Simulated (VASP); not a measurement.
# Mesh, vacuum, cutoff and functional for the (0 0 1) face of NbAs, part 2 of 2

Aim: find which settings matter for a slab model of the (0 0 1) face of NbAs, and what they cost. The start is a cell from a database of measured crystal structures.

VASP 6.6.1, plane waves and PAW; the level of theory is named at each step.

So far, highest filled level below the vacuum (eV): step 2 (the base run) 4.01; step 11 (a lower cutoff, ENCUT 210) 4.00; step 12 (a lower cutoff, ENCUT 280) 4.01; step 13 (another smearing width, SIGMA 0.02) 4.00; step 14 (another smearing width, SIGMA 0.4) 3.98.

## 16. Another level, functional LDA, disp none (continued)

Force by atom:

| atom | x (eV/Å) | y (eV/Å) | z (eV/Å) | size |
| --- | --- | --- | --- | --- |
| As1 | 0.00 | 0.00 | 0.23 | 0.23 |
| As2 | 0.00 | 0.00 | 0.19 | 0.19 |
| As3 | 0.00 | 0.00 | 0.13 | 0.13 |
| As4 | 0.00 | 0.00 | 0.99 | 0.99 |
| Nb5 | 0.00 | 0.00 | -0.19 | 0.19 |
| Nb6 | 0.00 | 0.00 | -0.05 | 0.05 |
| Nb7 | 0.00 | 0.00 | 0.00 | 0.00 |
| Nb8 | 0.00 | 0.00 | -1.31 | 1.31 |

Against the base run its depth below the vacuum changes by +0.28 eV.

## 17. Another level, functional PBEsol, disp none

This step: PBEsol; plane waves and PAW (As, Nb_pv) (VASP 6.6.1).

File INCAR:

```
SYSTEM = NbAs
PREC = Normal
ENCUT = 350
EDIFF = 1E-06
NELM = 120
ISMEAR = 0
SIGMA = 0.05
LREAL = .FALSE.
ALGO = Normal
GGA = PS
NBANDS = 40
LASPH = .TRUE.
LORBIT = 11
LWAVE = .FALSE.
LCHARG = .FALSE.
KPAR = 4
IDIPOL = 3
LDIPOL = .TRUE.
DIPOL = 0.5 0.5 0.5
LVHAR = .TRUE.
LVACPOTAV = .TRUE.
```

File POSCAR:

```
NbAs
1.0
    3.4517000000      0.0000000000      0.0000000000
    0.0000000000      3.4517000000      0.0000000000
    0.0000000000      0.0000000000     24.7411200000
As Nb
4 4
Direct
    0.0000000000      0.0000000000      0.3031390700
    0.5000000000      0.0000000000      0.4211612100
    0.5000000000      0.5000000000      0.5391833500
    0.0000000000      0.5000000000      0.6572054900
    0.5000000000      0.5000000000      0.3427945100
    0.0000000000      0.5000000000      0.4608166500
    0.0000000000      0.0000000000      0.5788387900
    0.5000000000      0.0000000000      0.6968609300
```

File KPOINTS:

```
Automatic mesh
0
Gamma
8 8 1
0 0 0
```

The projector-augmented-wave data sets are As and Nb_pv (PBE family, release 64).

Command:

```console
mpirun -np 4 vasp_std
```

Run time: 44 s. Hardware: 4 MPI ranks of Intel Xeon 6975P-C (Granite Rapids), shared host; peak memory 1.1 GiB.

The PAW data sets were made with PBE, which is usual practice but a small mismatch for other functionals.

Against the base run its depth below the vacuum changes by +0.07 eV. The program printed no vacuum level, so the number is read from the planar average a third of the way across the gap.

EDIFF was met while the residual of the charge density, rms(c), still stood at 0.08, so the density had not settled and the numbers of this run are doubtful.

## 18. Another level, functional RPBE, disp none

This step: RPBE; plane waves and PAW (As, Nb_pv) (VASP 6.6.1).

Changes to INCAR since step 17:

```diff
@@ -9,3 +9,3 @@
 ALGO = Normal
-GGA = PS
+GGA = RP
 NBANDS = 40
```

POSCAR is that of step 17.

KPOINTS is that of step 17.

Command:

```console
mpirun -np 4 vasp_std
```

Elapsed: 53 s, on 4 MPI ranks; peak memory 1.1 GiB; 3.1 min of CPU time.

Against the base run its depth below the vacuum changes by -0.17 eV.

## 19. Another level, functional optB88-vdW, disp nonlocal

This step: optB88-vdW; plane waves and PAW (As, Nb_pv) (VASP 6.6.1).

Changes to INCAR since step 18:

```diff
@@ -9,5 +9,9 @@
 ALGO = Normal
-GGA = RP
+GGA = BO
+AGGAC = 0
+LUSE_VDW = .TRUE.
+PARAM1 = 0.1833333333
+PARAM2 = 0.22
+LASPH = .TRUE.
 NBANDS = 40
-LASPH = .TRUE.
 LORBIT = 11
```

POSCAR is that of step 18.

KPOINTS is that of step 18.

Command:

```console
mpirun -np 4 vasp_std
```

It took 2.3 min on 4 MPI ranks; peak memory 1.9 GiB.

Against the base run its depth below the vacuum changes by +0.36 eV.

## 20. Another level, functional r2SCAN, disp none

This step: r2SCAN; plane waves and PAW (As, Nb_pv) (VASP 6.6.1).

Changes to INCAR since step 19:

```diff
@@ -9,7 +9,3 @@
 ALGO = Normal
-GGA = BO
-AGGAC = 0
-LUSE_VDW = .TRUE.
-PARAM1 = 0.1833333333
-PARAM2 = 0.22
+METAGGA = R2SCAN
 LASPH = .TRUE.
```

POSCAR is that of step 19.

KPOINTS is that of step 19.

Command:

```console
mpirun -np 4 vasp_std
```

Elapsed: 1.8 min, on 4 MPI ranks; peak memory 1.1 GiB.

Against the base run its depth below the vacuum changes by +0.08 eV.

## 21. Comparing the runs

Times are for 4 MPI ranks of Intel Xeon 6975P-C (Granite Rapids), shared host. The series side by side:

| no. | functional | highest filled level below the vacuum (eV) | time | memory (GiB) |
| --- | --- | --- | --- | --- |
| 1 | LDA | 4.286 | 49 s | 0.99 |
| 2 | PBEsol | 4.073 | 44 s | 1.1 |
| 3 | RPBE | 3.832 | 53 s | 1.1 |
| 4 | optB88-vdW | 4.362 | 2.3 min | 1.9 |
| 5 | r2SCAN | 4.085 | 1.8 min | 1.1 |

## 22. All runs together

This step: slab, study of settings, base PBE; plane waves and PAW (VASP 6.6.1).

No new run; the numbers come from the runs before.

This step gave:

* highest filled level below the vacuum: 4.006 eV

Energies of other functionals are not comparable and are left out. All runs:

| change from the base run | level below the vacuum (eV) | shift (eV) | energy change (meV/atom) | core seconds |
| --- | --- | --- | --- | --- |
| base | 4.006 | 0 | 0 | 156 |
| mesh 3 x 3 | 4.352 | 0.346 | 40.6 | 46.4 |
| mesh 5 x 5 | 3.893 | -0.113 | 6.4 | 77.6 |
| mesh 12 x 12 | 4.09 | 0.084 | 0.4 | 276 |
| vacuum 5 A | - | - | -1.2 | 100 |
| vacuum 8 A | - | - | 0.4 | 104 |
| vacuum 24 A | 4.022 | 0.015 | 0.1 | 312 |
| cutoff 210 eV | 4.004 | -0.002 | 15.5 | 76.8 |
| cutoff 280 eV | 4.009 | 0.003 | 6.4 | 140 |
| smearing 0.02 eV | 3.997 | -0.009 | 0.2 | 288 |
| smearing 0.4 eV | 3.976 | -0.03 | -0.1 | 204 |
| LDA | 4.286 | 0.28 | - | 196 |
| PBEsol | 4.073 | 0.067 | - | 176 |
| RPBE | 3.832 | -0.174 | - | 212 |
| optB88-vdW | 4.362 | 0.355 | - | 556 |
| r2SCAN | 4.085 | 0.078 | - | 436 |

## 23. Summary of results

```yaml
highest_filled_level_below_the_vacuum: 4.01 eV
```

**Reading.** The base run puts the highest filled level 4.01 eV below the vacuum at the upper face. Among the meshes tried the largest shift is 0.35 eV (mesh 3 x 3, at 0.30 times the cost). Among the vacuum widths the largest shift is 0.01 eV (vacuum 24 A, at 2 times the cost). The lower cutoffs shift it by about 0.01 eV or less. Among the smearing widths the largest shift is -0.03 eV (smearing 0.4 eV, at 1.3 times the cost). With vacuum 5 A and vacuum 8 A the program printed no vacuum level, so no level is given there, and the line on vacuum widths holds for the others alone. The densest mesh still moves the level by 0.08 eV, so the base mesh is converged no better than that. The functionals span 0.53 eV, from RPBE to optB88-vdW. In 2 of the runs the charge density had not settled when EDIFF was met, so their numbers are doubtful. Where the program printed no vacuum level, the number is read from the planar average about a third of the way across the gap. The program warns that it found no field-free region at its default tolerance, also in runs whose level could not be checked against a flat part of the potential; that adds doubt to those levels. The thickness of the slab was not varied, and the small cell can't reconstruct. Costs come from a shared host, and the base run also writes a finer density of states, so small ratios mean little. All runs hold the atoms as cut and share one family of PAW data sets, so relaxation and each functional's own lattice are left out.

[Lines on the potential files, build, host, timing and source positions are cut from VASP's logs without a mark.]

[Logs are printed without paths, hosts, clocks, repeated set-up lines and the standing remarks that a program may print on its own settings, such as how far it seeks lower states.]

[Hosts, paths, dates, database ids (printed as entryN), source tags and the programs' standing remarks are cut or masked in the printed files.]

[In band tables of VASP the shares of atoms and orbitals are scaled to a sum of 1 inside the atoms' spheres.]

[Runs that stopped without an error message from VASP are left out.]
